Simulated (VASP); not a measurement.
# Cu3Pd in VASP: a series of runs

Cu3Pd is run at these levels: PBEsol; tasks: relaxation of shape and atoms at fixed volume, relaxation of cell and atoms.

Everything below comes from runs of VASP 6.6.1. Logs are shortened: lines on timing, memory, paths and dates and some standing lists are left out, and cuts for length are marked.

### 1 The cell of the first run

The typed cell holds 4 atoms: a = 3.726 Å, b = 3.726 Å, c = 3.725 Å, α = 90.00°, β = 90.00°, γ = 90.00°.

### 2 Relaxation of shape and atoms at fixed volume, PBEsol (volume scaled by 1.06)

Input file INCAR:

```
SYSTEM = Cu3Pd
ALGO = Fast
EDIFF = 1E-7
EDIFFG = -0.01
ENCUT = 600
GGA = PS
IBRION = 2
ISIF = 4
ISMEAR = 0
LASPH = .True.
LCHARG = .False.
LREAL = .False.
LWAVE = .False.
NELM = 100
NSW = 50
PREC = Accurate
SIGMA = 0.1
```

Input file KPOINTS:

```
k-points
0
Gamma
  12 12 12
  0 0 0
```

Input file POSCAR:

```
Cu3Pd
1.0
    3.7255753364      0.0000000000      0.0000000000
    0.0000000000      3.7255753364      0.0000000000
    0.0000000000      0.0000000000      3.7252416368
Cu Pd
3 1
Direct
    0.0000000000      0.5000000000      0.5000000000
    0.5000000000      0.0000000000      0.5000000000
    0.5000000000      0.5000000000      0.0000000000
    0.0000000000      0.0000000000      0.0000000000
```

Potentials or basis: VASP PAW PBE potentials, release 64 (Cu, Pd).

Launch:

```sh
$ cat potpaw_PBE.64/Cu/POTCAR potpaw_PBE.64/Pd/POTCAR > POTCAR
$ mpirun -np 1 vasp_std > vasp.out
```

OUTCAR:

```text
SYSTEM = Cu3Pd
   EDIFF = 1E-7
   EDIFFG = -0.01
   ENCUT = 600
   GGA = PS
   IBRION = 2
   ISIF = 4
   ISMEAR = 0
   LASPH = .True.
   LREAL = .False.
   NELM = 100
   NSW = 50
   PREC = Accurate

 ion  position               nearest neighbor table
   1  0.000  0.500  0.500-   3 2.63   4 2.63   3 2.63   4 2.63   4 2.63   4 2.63   3 2.63   3 2.63
                             2 2.63   2 2.63   2 2.63   2 2.63
   2  0.500  0.000  0.500-   3 2.63   4 2.63   3 2.63   4 2.63   3 2.63   3 2.63   4 2.63   4 2.63
                             1 2.63   1 2.63   1 2.63   1 2.63
   3  0.500  0.500  0.000-   1 2.63   2 2.63   1 2.63   2 2.63   2 2.63   2 2.63   1 2.63   1 2.63
                             4 2.63   4 2.63   4 2.63   4 2.63
   4  0.000  0.000  0.000-   1 2.63   2 2.63   1 2.63   2 2.63   1 2.63   1 2.63   2 2.63   2 2.63
                             3 2.63   3 2.63   3 2.63   3 2.63

  LATTYP: Found a simple tetragonal cell.
 ALAT       =     3.7255753364
 C/A-ratio  =     0.9999104300

  Lattice vectors:

 A1 = (   3.7255753364,   0.0000000000,   0.0000000000)
 A2 = (   0.0000000000,   3.7255753364,   0.0000000000)
 A3 = (   0.0000000000,   0.0000000000,   3.7252416368)

Analysis of symmetry for initial positions (statically):
=====================================================================
 Subroutine PRICEL returns:
 Original cell was already a primitive cell.

 Routine SETGRP: Setting up the symmetry group for a
 simple tetragonal supercell.

 Subroutine GETGRP returns: Found 16 space group operations
 (whereof 16 operations were pure point group operations)
 out of a pool of 16 trial point group operations.

The static configuration has the point symmetry D_4h.

Analysis of symmetry for dynamics (positions and initial velocities):
=====================================================================
 Subroutine PRICEL returns:
 Original cell was already a primitive cell.

 Routine SETGRP: Setting up the symmetry group for a
 simple tetragonal supercell.

 Subroutine GETGRP returns: Found 16 space group operations
 (whereof 16 operations were pure point group operations)
 out of a pool of 16 trial point group operations.

The dynamic configuration has the point symmetry D_4h.

 Subroutine INISYM returns: Found 16 space group operations
 (whereof 16 operations are pure point group operations),
 and found     1 'primitive' translations

[... 98 lines left out ...]
   EDIFF  = 0.1E-06   stopping-criterion for ELM
   LREAL  =      F    real-space projection
   EDIFFG = -.1E-01   stopping-criterion for IOM
   NSW    =     50    number of steps for IOM
   IBRION =      2    ionic relax: 0-MD 1-quasi-New 2-CG
   NFREE  =      1    steps in history (QN), initial steepest desc. (CG)
   ISIF   =      4    stress and relaxation
   ISYM   =      2    0-nonsym 1-usesym 2-fastsym
   POTIM  = 0.5000    time-step for ionic-motion
   TEBEG  =    0.0;   TEEND  =   0.0 temperature during run
   PSTRESS=    0.0 pullay stress
   NELECT =      43.0000    total number of electrons
   NUPDOWN=      -1.0000    fix difference up-down
   EMIN   =  10.00;   EMAX   =-10.00  energy-range for DOS
   EFERMI =   0.00;   METHOD = LEGACY
   ISMEAR =     0;   SIGMA  =   0.10  broadening in eV -4-tet -1-fermi 0-gaus
   EFERMI_NEDOS =   21; number of points for ismear=-14 and -15
   IALGO  =     68    algorithm
   IMIX   =      4    mixing-type and parameters
     AMIX     =   0.40;   BMIX     =  1.00
     AMIX_MAG =   1.60;   BMIX_MAG =  1.00
  volume/ion in A,a.u.               =      12.93        87.23
  Fermi-wavevector in a.u.,A,eV,Ry     =   1.539515  2.909262 32.247257  2.370107
  Thomas-Fermi vector in A             =   2.645732
   LORBIT       =      0    0 simple, 1 ext, 2 COOP (PROOUT), +10 PAW based schemes
   GGA     = PS    functional components
   LHFCALC =     F    Hartree Fock is set to
   AEXX    =    0.0000 exact exchange contribution
   IVDW    =     0    specifies the selected vdW correction
   LEPSILON=     F    determine dielectric tensor
   LRPA    =     F    only Hartree local field effects (RPA)
 conjugate gradient relaxation of ions
 non-spin polarized calculation
 RMM-DIIS sequential band-by-band and
 Gauss-broadening in eV      SIGMA  =   0.10
  energy-cutoff  :      600.00
  volume of cell :       51.71
 maximum number of plane-waves:      1759
 NGX is ok and might be reduce to    30
   NGX = 15   NGY = 15   NGZ = 15

 number of electron      43.0000072 magnetization

 Free energy of the ion-electron system (eV)
  ---------------------------------------------------
  ext. energy  EPLUGINS =         0.00000000
  ---------------------------------------------------
  free energy    TOTEN  =       -19.20932199 eV

  energy without entropy =      -19.20212025  energy(sigma->0) =      -19.20572112

 E-fermi :   7.4853     XC(G=0): -12.8550

 val. band max:        7.4676879826   @ k =   0.3333   0.0833   0.4167
 cond. band min:       7.4922953595   @ k =   0.5000   0.5000   0.3333
 fundamental gap:      0.0246073769
 Fermi energy:         7.4852957976

 k-point     1 :       0.0000    0.0000    0.0000
  band No.  band energies     occupation
      1      -0.9068      2.00000
      2       2.5864      2.00000
      3       2.5864      2.00000
      4       3.2916      2.00000
      5       3.2917      2.00000
      6       3.2917      2.00000
[... 661 lines left out ...]
     24      10.6516      0.00000
     25      15.0923      0.00000

 [... further k-points ...]

------------------------ aborting loop because EDIFF is reached ----------------------------------------

  FORCE on cell =-STRESS in cart. coord.  units (eV):
  Direction    XX          YY          ZZ          XY          YZ          ZX
  --------------------------------------------------------------------------------------
  -------------------------------------------------------------------------------------
  Total       -2.7221436     -2.7221436     -2.7207310      0.0000000      0.0000000     -0.0000000
  in kB      -84.3491035    -84.3491035    -84.3053327      0.0000000      0.0000000     -0.0000000
  external PRESSURE =     -84.3345132 kB  Pullay stress =       0.0000000 kB

 VOLUME and BASIS-vectors are now :
 -----------------------------------------------------------------------------
  energy-cutoff  :      600.00
  volume of cell :       51.71
      direct lattice vectors                 reciprocal lattice vectors
     3.725575336  0.000000000  0.000000000     0.268414918  0.000000000  0.000000000
     0.000000000  3.725575336  0.000000000     0.000000000  0.268414918  0.000000000
     0.000000000  0.000000000  3.725241637     0.000000000  0.000000000  0.268438962

 POSITION                                       TOTAL-FORCE (eV/Angst)
 -----------------------------------------------------------------------------------
      0.00000      1.86279      1.86262         0.000000      0.000000      0.000000
      1.86279      0.00000      1.86262         0.000000      0.000000      0.000000
      1.86279      1.86279      0.00000         0.000000      0.000000      0.000000
      0.00000      0.00000      0.00000         0.000000      0.000000      0.000000
 -----------------------------------------------------------------------------------
    total drift:                                0.000000      0.000000     -0.000000

  FREE ENERGIE OF THE ION-ELECTRON SYSTEM (eV)
  ---------------------------------------------------
  free  energy   TOTEN  =       -19.2093219882 eV

  energy  without entropy=      -19.2021202472  energy(sigma->0) =      -19.20572112

 reached required accuracy - stopping structural energy minimisation
```

OSZICAR:

```text
N       E                     dE             d eps       ncg     rms          rms(c)
DAV:   1     0.351127533216E+03    0.35113E+03   -0.21617E+04 10080   0.302E+03
DAV:   2     0.119268329071E+02   -0.33920E+03   -0.33268E+03  9811   0.467E+02
DAV:   3    -0.219329547016E+02   -0.33860E+02   -0.32550E+02 13750   0.186E+02
[... 12 lines left out ...]
RMM:  16    -0.192093199140E+02    0.78753E-08   -0.66613E-05 10625   0.895E-02    0.736E-03
RMM:  17    -0.192093214460E+02   -0.15319E-05   -0.20344E-05 12741   0.377E-02    0.391E-03
RMM:  18    -0.192093217750E+02   -0.32901E-06   -0.32258E-06 10774   0.126E-02    0.637E-03
RMM:  19    -0.192093219573E+02   -0.18232E-06   -0.10964E-06  9855   0.149E-02    0.319E-03
RMM:  20    -0.192093219882E+02   -0.30924E-07   -0.25240E-07  5818   0.608E-03
   1 F= -.19209322E+02 E0= -.19205721E+02  d E =-.192093E+02
```

It took 9.3 min on 1 thread of AMD EPYC 7R13, shared host; peak memory 0.36 GiB.

Results:

```
Free energy             : -19.2093 eV
Pressure after relaxing : -8.4 GPa
```

Final structure:
```
CELL_PARAMETERS angstrom
3.72558 0.00000 0.00000
0.00000 3.72558 0.00000
0.00000 0.00000 3.72524
ATOMIC_POSITIONS crystal
Cu 0.00000 0.50000 0.50000
Cu 0.50000 0.00000 0.50000
Cu 0.50000 0.50000 0.00000
Pd 0.00000 0.00000 0.00000
```

Levels at points of the mesh, in eV from the Fermi level:
```
           k point  band 20  band 21  band 22  band 23  band 24  band 25
(0.00, 0.00, 0.00)    -0.39    -0.39     2.11     2.11     2.11     8.09
(0.50, 0.00, 0.00)    -1.14    -1.13    -0.42     6.87     6.87     7.08
(0.50, 0.50, 0.00)    -1.52     0.04     0.04     1.08     1.21     9.17
(0.00, 0.00, 0.50)    -1.14    -1.13    -0.42     6.87     6.88     7.06
(0.50, 0.00, 0.50)    -1.52     0.04     0.04     1.08     1.21     9.17
(0.50, 0.50, 0.50)    -0.71    -0.69    -0.07    -0.07    -0.07     4.75
```

Caveat: the cell differs from its parent crystal (volume scaled by 1.06); the relaxation stopped at its first step, so nothing moved; the PAW data sets were made with another functional, which shifts forces and pressure a little.

### 3 Relaxation of shape and atoms at fixed volume, PBEsol (volume scaled by 0.98)

Input file INCAR:

```
SYSTEM = Cu3Pd
PREC = Accurate ; ENCUT = 600
EDIFF = 1E-6 ; ISMEAR = -1
SIGMA = 0.15 ; LREAL = .False.
LASPH = .True. ; NELM = 80
ALGO = Fast ; ISIF = 4
LWAVE = .False. ; LCHARG = .False.
GGA = PS ; IBRION = 2
NSW = 80 ; EDIFFG = -0.001
```

Input file KPOINTS:

```
Automatic mesh
0
Gamma
  12 12 12
  0 0 0
```

Input file POSCAR:

```
Cu3Pd
1.0
    3.6304692267      0.0000000000      0.0000000000
    0.0000000000      3.6304692267      0.0000000000
    0.0000000000      0.0000000000      3.6303191382
Cu Pd
3 1
Direct
    0.0000000000      0.5000000000      0.5000000000
    0.5000000000      0.0000000000      0.5000000000
    0.5000000000      0.5000000000      0.0000000000
    0.0000000000      0.0000000000      0.0000000000
```

Potentials or basis: VASP PAW PBE potentials, release 64 (Cu, Pd).

Launch:

```sh
$ cat potpaw_PBE.64/Cu/POTCAR potpaw_PBE.64/Pd/POTCAR > POTCAR
$ mpirun -np 1 vasp_std > vasp.out
```

It took 11 min on 1 thread of Intel Xeon 8259CL, shared host; peak memory 0.38 GiB.

Results (log left out):

```
Free energy             : -19.3200 eV
Pressure after relaxing : 4.5 GPa
```

Final structure:
```
Cu Pd
1.0
     3.63047    0.00000    0.00000
     0.00000    3.63047    0.00000
     0.00000    0.00000    3.63032
Cu Pd
3 1
Direct
  0.00000 0.50000 0.50000
  0.50000 0.00000 0.50000
  0.50000 0.50000 0.00000
  0.00000 0.00000 0.00000
```

Levels at points of the mesh, in eV from the Fermi level:
```csv
k point,band 20,band 21,band 22,band 23,band 24,band 25
"(0.00, 0.00, 0.00)",-0.41,-0.41,2.04,2.04,2.04,8.59
"(0.50, 0.00, 0.00)",-1.25,-1.24,-0.44,7.16,7.17,7.39
"(0.50, 0.50, 0.00)",-1.68,0.04,0.04,1.17,1.30,9.56
"(0.00, 0.00, 0.50)",-1.25,-1.24,-0.44,7.16,7.17,7.39
"(0.50, 0.00, 0.50)",-1.68,0.04,0.04,1.17,1.30,9.56
"(0.50, 0.50, 0.50)",-0.78,-0.78,-0.28,-0.28,-0.28,5.21
```

Caveat: the cell differs from its parent crystal (volume scaled by 0.98); the relaxation stopped at its first step, so nothing moved; the PAW data sets were made with another functional, which shifts forces and pressure a little.

### 4 Relaxation of cell and atoms, PBEsol

This run uses another cell than the first one, of 12.19 Å³/atom, 0.943 times its volume.

Input file INCAR:

```
  ALGO = Fast
  EDIFF = 1E-7
  EDIFFG = -0.001
  ENCUT = 600
  GGA = PS
  IBRION = 2
  ISIF = 3
  ISMEAR = -1
  LASPH = True
  LCHARG = False
  LREAL = False
  LWAVE = False
  NELM = 100
  NSW = 80
  PREC = Accurate
  SIGMA = 0.15
```

Input file KPOINTS:

```
k-points
0
Gamma
  12 12 12
```

Input file POSCAR:

```
Cu3Pd
1.0
    3.6539117009      0.0000000000      0.0000000000
    0.0000000000      3.6539117009      0.0000000000
    0.0000000000      0.0000000000      3.6535847532
Cu Pd
3 1
Direct
    0.0000000000      0.5000000000      0.5000000000
    0.5000000000      0.0000000000      0.5000000000
    0.5000000000      0.5000000000      0.0000000000
    0.0000000000      0.0000000000      0.0000000000
```

Launch:

```sh
$ cat potpaw_PBE.64/Cu/POTCAR potpaw_PBE.64/Pd/POTCAR > POTCAR
$ mpirun -np 1 vasp_std > vasp.out
```

Wall time 44 min (1 thread of Intel Xeon 8259CL, shared host); peak memory 0.39 GiB.

It converged, with:

```
Free energy                            : -19.3346 eV
Relaxed volume                         : 12.23 Å³/atom
Relaxed cell                           : a = 3.658 Å, b = 3.658 Å, c = 3.658 Å, α = 90.00°, β = 90.00°, γ = 90.00°
Space group after relaxing (to 0.05 Å) : Pm-3m (No. 221)
Energy gained by relaxing              : 0.1 meV/atom
Ionic steps                            : 10
Pressure after relaxing                : 0.0 GPa
```

The path:
```
step  energy change (eV)  largest force (eV/Å)  pressure (GPa)  volume (Å³)
   1              0.0000                0.0000            0.43        48.78
   2             -0.0003                0.0000           -0.27        49.01
   3             -0.0003                0.0000           -0.05        48.96
   4             -0.0003                0.0000            0.04        48.94
   5             -0.0003                0.0000           -0.03        48.95
   6             -0.0003                0.0000           -0.04        48.95
   7             -0.0003                0.0000            0.09        48.93
   8             -0.0003                0.0000           -0.05        48.95
   9             -0.0003                0.0000           -0.04        48.94
  10             -0.0003                0.0000            0.01        48.93
```

Final structure:
```cif
data_structure
_symmetry_space_group_name_H-M 'P 1'
_symmetry_Int_Tables_number 1
_cell_length_a 3.6578
_cell_length_b 3.6578
_cell_length_c 3.6575
_cell_angle_alpha 90.000
_cell_angle_beta 90.000
_cell_angle_gamma 90.000
_cell_volume 48.93
loop_
_atom_site_label
_atom_site_type_symbol
_atom_site_fract_x
_atom_site_fract_y
_atom_site_fract_z
_atom_site_occupancy
Cu1 Cu 0.00000 0.50000 0.50000 1
Cu2 Cu 0.50000 0.00000 0.50000 1
Cu3 Cu 0.50000 0.50000 0.00000 1
Pd1 Pd 0.00000 0.00000 0.00000 1
```

Levels at points of the mesh, in eV from the Fermi level:
```tsv
k point	band 20	band 21	band 22	band 23	band 24	band 25
(0.00, 0.00, 0.00)	-0.42	-0.42	2.05	2.05	2.05	8.42
(0.50, 0.00, 0.00)	-1.22	-1.22	-0.44	7.07	7.07	7.28
(0.50, 0.50, 0.00)	-1.64	0.03	0.03	1.13	1.26	9.44
(0.00, 0.00, 0.50)	-1.22	-1.22	-0.44	7.07	7.07	7.28
(0.50, 0.00, 0.50)	-1.64	0.03	0.03	1.13	1.26	9.43
(0.50, 0.50, 0.50)	-0.77	-0.77	-0.23	-0.23	-0.23	5.05
```

Caveat: the PAW data sets were made with another functional, which shifts forces and pressure a little.

### 5 Overview

| task | cell | smearing | gap on the mesh (eV) | pressure (GPa) |
| --- | --- | --- | --- | --- |
| relaxation of shape and atoms at fixed volume | relaxed from a = 3.726 Å, 4 atoms | gaussian 0.1 eV | none | -8.4 |
| relaxation of shape and atoms at fixed volume | relaxed from a = 3.630 Å, 4 atoms | fermi-dirac 0.15 eV | none | 4.5 |
| relaxation of cell and atoms | relaxed from a = 3.654 Å, 4 atoms | fermi-dirac 0.15 eV | none | 0.0 |

Alike in all rows: level PBEsol; potentials or basis VASP PAW PBE potentials, release 64 (Cu, Pd); no spin polarisation; k mesh 12 × 12 × 12; cutoff (eV) 600.

Caveats: the PAW data sets were made with another functional, which shifts forces and pressure a little; the relaxation stopped at its first step, so nothing moved (some runs).

Total energies depend on the potentials used, so only differences within one code and one set of settings carry meaning.
